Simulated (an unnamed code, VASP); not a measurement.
# HfN: VASP beside the unnamed code, part 2 of 2

Wanted: the spread between two codes on one cell, functional and k mesh. The cell is taken from a series of runs on this material, whose earlier steps may have relaxed, scaled, displaced or heated it; both programs get it as it stands.

VASP 6.6.1 and the unnamed code.

So far: The starting structure; VASP: zone-centre phonons, PBEsol.

### 3. The unnamed code: zone-centre phonons, PBEsol

Level of this step: the unnamed code beside VASP: Kohn-Sham DFT, plane waves, PBEsol (unnamed code).

The unnamed code runs on its PAW soft_1 files.

The same cell, functional, mesh and smearing now go to the unnamed code, which takes its cutoff from its data sets.

The input, input.yaml:

```yaml
crystal:
  lattice:
    - [0.0, 2.2446818913, 2.295830785]
    - [2.2446818913, 0.0, 2.295830785]
    - [2.2446818913, 2.2446818913, 0.0]
  atoms:
    - { symbol: "N", position: [0.5, 0.5, 0.5] }
    - { symbol: Hf, position: [0.0, 0.0, 0.0] }
kpoints:
  mp_grid: { grid: [16, 16, 16] }
hamiltonian:
  xc: pbesol
  pseudopotentials: { kind: paw, paw: { folder: soft_1 }, xc_functional: pbe }
scf:
  occupations: { method: methfessel_paxton, width: 0.2 }
output:
  eigenvalues: true
phonons:
  method: dfpt
```

The run is started by

```
> dft run input.yaml --threads 4 --pin off --max-ram 10240MiB --backend cpu --events-out ev --progress --plain --runs-dir out
```

Numbers of over 12 decimals in the logs are rounded to 6 here.

The log of the run:

```text
zone centre: on kpoints.mp_grid the ground state, and the responses unless they are solved on pairs of k-points, stand on 621 of the mesh's 4096 k-points, reduced under 8 symmetry operations, with k and −k counted as one. Each operation leaves every solved displacement unchanged or reverses it
Engine: dft, x86_64-unknown-linux-gnu
Pseudopotentials: kind: paw
Pseudopotential: N, paw, valence charge 5, recommended cutoff 420 eV (normal), soft_1/N.paw
Pseudopotential: Hf, paw, valence charge 26, recommended cutoff 420 eV (normal), soft_1/Hf.paw
Functional definition: PBEsol
  exchange = pbesol_x
  correlation = pbesol_c
Crystal: 2 atoms, lattice volume = 23.136 Å³
Basis set: ecut = 420 eV, 459 PW (Γ), exchange–correlation on 48×48×48 points (8 copies of the dense FFT grid, shifted against one another)
Bands: 20, of which v1, the nominal top of the filled ones, is band 16 counted from 1 (15 counted from 0)
Symmetry: 16 space group operations
k-points: 621 of 4096 (irreducible under 8 space group operations)
Non-local potential: N, projectors of the file, l = 0: 2, l = 1: 2, l = 2: 1
Non-local potential: Hf, projectors of the file, l = 0: 3, l = 1: 2, l = 2: 2, l = 3: 3
PAW form: soft (Blöchl's): semilocal exchange-correlation on the pseudo side does not see the compensation charge
PAW frozen core: N, regenerated for the run's functional, and the local potential with it (the file was generated under x = pbe(κ = 0.804, μ = 0.219515), c = pbe(β = 0.066725))
PAW frozen core: Hf, regenerated for the run's functional, and the local potential with it (the file was generated under x = pbe(κ = 0.804, μ = 0.219515), c = pbe(β = 0.066725))
PAW one-centre angular grid: N, 110 points (default); XC on 64 Gauss nodes
PAW one-centre angular grid: Hf, 590 points (default); XC on 64 Gauss nodes
Initial density: superposition of atomic densities (chi_scale 0.1, normalization cell, long waves kept (reshape's long-wave potential 0.00 eV rms))
Initial wavefunctions: pseudopotential atomic-orbital guess
Functional: x = pbesol(κ = 0.804, μ = 0.123457), c = pbesol(β = 0.046)
SCF iter   1: F=—  HF=-15981.033614 eV  |F-HF|=—  |Δ(HF+E_count)|=         —  Δρ=4.64e-2  dr2=2.47e-1  ethr=3.10e-3  ⟨swp⟩=4.8  Hψ=52923  notcnv=0
preconditioner: auto → Kerker (q_TF=auto, 2.865 Å⁻¹)  [metal: Δε(μ)=0.008 eV  Ē_g=19.027 eV  σ=0.200 eV  W_gap=0.04  n_scr=14 (ndim 8)  ℏωp=41.6 eV  f_vac=0.000  D(μ)=0.59/eV (n_scr^D=0)]
SCF iter   2: F=—  HF=-15981.016473 eV  |F-HF|=—  |Δ(HF+E_count)|=   1.71e-2  S|Δr|=    0.00e0  Δρ=2.85e-2  dr2=8.02e-2  ethr=7.96e-4  ⟨swp⟩=1.2  Hψ=17578  notcnv=0
SCF iter   3: F=—  HF=-15981.008279 eV  |F-HF|=—  |Δ(HF+E_count)|=   8.19e-3  S|Δr|=    0.00e0  Δρ=5.42e-3  dr2=7.10e-3  ethr=2.59e-4  ⟨swp⟩=1.0  Hψ=12285  notcnv=0
SCF iter   4: F=—  HF=-15981.007011 eV  |F-HF|=—  |Δ(HF+E_count)|=   1.27e-3  S|Δr|=    0.00e0  Δρ=1.49e-3  dr2=2.86e-4  ethr=2.29e-5  ⟨swp⟩=2.0  Hψ=14023  notcnv=0
SCF iter   5: F=—  HF=-15981.007121 eV  |F-HF|=—  |Δ(HF+E_count)|=   1.10e-4  S|Δr|=    0.00e0  Δρ=6.06e-4  dr2=4.97e-5  ethr=9.24e-7  ⟨swp⟩=2.2  Hψ=22129  notcnv=0
SCF iter   6: F=—  HF=-15981.007075 eV  |F-HF|=—  |Δ(HF+E_count)|=   4.60e-5  S|Δr|=    0.00e0  Δρ=1.95e-4  dr2=5.69e-6  ethr=1.60e-7  ⟨swp⟩=2.6  Hψ=22885  notcnv=0
SCF iter   7: F=—  HF=-15981.007066 eV  |F-HF|=—  |Δ(HF+E_count)|=   8.89e-6  S|Δr|=    0.00e0  Δρ=5.72e-5  dr2=5.90e-7  ethr=1.84e-8  ⟨swp⟩=2.3  Hψ=18275  notcnv=0
SCF iter   8: F=—  HF=-15981.007069 eV  |F-HF|=—  |Δ(HF+E_count)|=   2.14e-6  S|Δr|=    0.00e0  Δρ=1.54e-5  dr2=4.94e-8  ethr=1.90e-9  ⟨swp⟩=2.4  Hψ=21171  notcnv=0
SCF iter   9: F=—  HF=-15981.007069 eV  |F-HF|=—  |Δ(HF+E_count)|=   8.02e-9  S|Δr|=    0.00e0  Δρ=2.78e-6  dr2=1.36e-9  ethr=1.59e-10  ⟨swp⟩=2.2  Hψ=19440  notcnv=0
SCF iter  10: F=—  HF=-15981.007069 eV  |F-HF|=—  |Δ(HF+E_count)|=  2.93e-10  S|Δr|=    0.00e0  Δρ=4.74e-7  dr2=4.32e-11  ethr=4.39e-12  ⟨swp⟩=2.5  Hψ=23284  notcnv=0
SCF iter  11: F=-15981.007069 eV  HF=-15981.007069 eV  |F-HF|=7.28e-12  |Δ(HF+E_count)|=  1.46e-11  S|Δr|=    0.00e0  Δρ=6.34e-8  dr2=7.97e-13  ethr=1.00e-12  ⟨swp⟩=8.4  Hψ=73671  notcnv=0
SCF 1 converged in 11 iterations: F = -15981.007069 eV  dr2 = 7.97e-13
  Residual-converged pass: ⟨swp⟩=1.0  Hψ=14910  notcnv=0  max |occ|·‖R‖ = 7.1e-9 eV (tolerance 1.0e-8 eV)  dr2=7.97e-13  dr2_onsite=1.20e-13  max |Δocc| = 1.0e-10
  greatest PAW one-centre occupation: 0.998 electrons in one spin orbital (limit 2), on the Hf atom at site 1 (counted from 0), in its partial waves of l = 0
DFPT response loops at Γ: preconditioner auto → Kerker (q_TF=auto, 2.865 Å⁻¹) (partly filled bands, converged f_vac=0.000); β = 1.00, the filter's whole step (`scf.mixing.beta` (0.50) is not read by the response loops under this deck's `scf.mixing.preconditioner`; to damp them name `kerker` or `kerker_dos`, under which they read `scf.mixing.beta`, and type it under 1.00, their step now; both keys bind the ground state too); Broyden in place of MSR1
SCF converged after 11 iterations
Stability not checked: this state was not tested for a lower state beside it, because cold or Methfessel-Paxton smearing, or corrected tetrahedra, fill the levels in a way that the test cannot read (fill_not_monotonic; see scf.lower_state_search)
Free energy (F): -15981.007069 eV
Harris-Foulkes:  -15981.007069 eV  (|F-HF|=7.28e-12)
Internal energy: -15981.006974 eV  (E = F + TS)
E sigma→0 (E₀):  -15981.007045 eV
Entropy (-TS):   -0.000095 eV (-0.047 meV/atom)
Fermi energy:    21.935718 eV
Step filling:    the computed levels leave a gap of 0.0201 eV = 0.1 smearing widths at the electron count; against every level under it full and every level over it empty, smearing changes F+E_penalty+E_count by +3.18e-3 meV and its σ→0 estimate by +0.027 meV
--- Per-component energies (eV) ---
  E_band       = 122.810581
  E_kinetic    = 538.510520
  E_local      = -5960.765469  (includes V_loc(G=0)·N_el)
  E_nonlocal   = 102.807351
  E_hartree    = 2928.935302
  E_xc         = -324.686057
  E_vxc        = -331.359036  (∫ρ·V_xc dr)
  E_paw        = -7700.658373  (= ΣΔE_a)
  E_vpaw       = -84.254248  (= ΣTr[D̂ρ^β])
  E_aug_tail   = 0.000933  (compensation charges beyond the density's cutoff)
  E_ewald      = -5566.430336
  E_core_change = 1.279155  (= ΣΔE_core)
  E_smearing   = -0.000095  (= −TS)
  E_closure    = 0.000000  (closes the sum)
  Σ components = -15981.007069   (vs F -15981.007069, Δ=0.00e0)
--- Band table (eV; the first three rows and the last of 621) ---
  k-point 0: bands = [... 12 lower, 18.9587, 19.0681, 19.0681, 21.3674, 21.6220, 21.6220, 23.2554, 24.0070]
  k-point 1: bands = [... 12 lower, 18.5935, 18.7632, 18.8220, 21.5210, 21.7403, 21.7525, 23.5637, 24.3223]
  k-point 2: bands = [... 12 lower, 17.6803, 18.1812, 18.2518, 21.8309, 22.0136, 22.0962, 24.3462, 25.1364]
  k-point 620: bands = [... 12 lower, 16.3546, 18.1194, 18.3902, 18.3902, 25.9742, 27.4152, 27.4152, 27.4777]
--- Phonons (Γ-DFPT): 4 representative perturbations + reference, on 621 of 4096 k-points (Σ response iterations 12) ---
  k mesh reduced under 8 symmetry operations, with k and −k counted as one. Each operation leaves every solved displacement unchanged or reverses it
  ASR residual: 2.174e-5 → 0.000e0 eV/Å²; symmetrization residual: 1.889e-6 eV/Å²
  ASR residual per site (eV/Å²): 1.06e-5 2.17e-5
  Γ frequencies (cm⁻¹): 0.00 0.00 0.00 443.39 509.92 509.92
  non-analytic LO–TO correction: not included (Born effective charges unavailable; polar crystals: no LO–TO splitting at Γ)
```

Elapsed: 23 s, on 4 threads of AMD EPYC 9R14 (Zen 4), shared host; peak memory 1.2 GiB.

In the SCF lines HF is the Harris–Foulkes energy and dr2 the Hartree energy of the density residual, in eV; the loop may stop once dr2 is under the threshold and the program's other checks hold. Hψ counts applications of the Hamiltonian.

### 4. Differences

Known differences besides the potentials themselves: the data sets hold 31 valence electrons in the unnamed code (on its PAW soft_1 files) and 15 in VASP; the cutoff is 420 eV in the unnamed code and 600 eV in VASP; the unnamed code makes its cores anew for this functional, VASP keeps those of its PBE data sets. Total energies have different zeros and are not compared.

The two programs side by side:

```
                  quantity  unnamed  VASP  difference
     optical mode 1 (cm⁻¹)   443.4  444.7     -0.29 %
optical mode 2 to 3 (cm⁻¹)   509.9  511.3     -0.28 %
```

Modes are paired by rising frequency, not by their patterns, so a pair may set unlike modes beside each other; they are those without the splitting of longitudinal modes.

### 5. What came out

| Quantity | Value |
| --- | --- |
| r.m.s. difference of the optical zone-centre modes, each program's sorted by frequency (zone-centre phonons, PBEsol) | 1.4 cm⁻¹ |

**Reading.** The r.m.s. difference of the optical zone-centre modes, each program's sorted by frequency is 1.4 cm⁻¹ (zone-centre phonons, PBEsol). The data sets hold unlike numbers of valence electrons (31 in the unnamed code and 15 in VASP), so part of the differences may come from the potentials. Such differences can come from data sets, numerical settings and the points named under the comparisons, not from the functional's error against experiment.

[Lines on the potential files, build, host, timing and source positions are cut from VASP's logs without a mark.]

[Logs are printed without paths, hosts, clocks, repeated set-up lines and the standing remarks that a program may print on its own settings, such as how far it seeks lower states.]

[Hosts, paths, dates, database ids (printed as entryN), source tags and the programs' standing remarks are cut or masked in the printed files.]

[VASP runs that did not converge can be left out without a line of their own.]
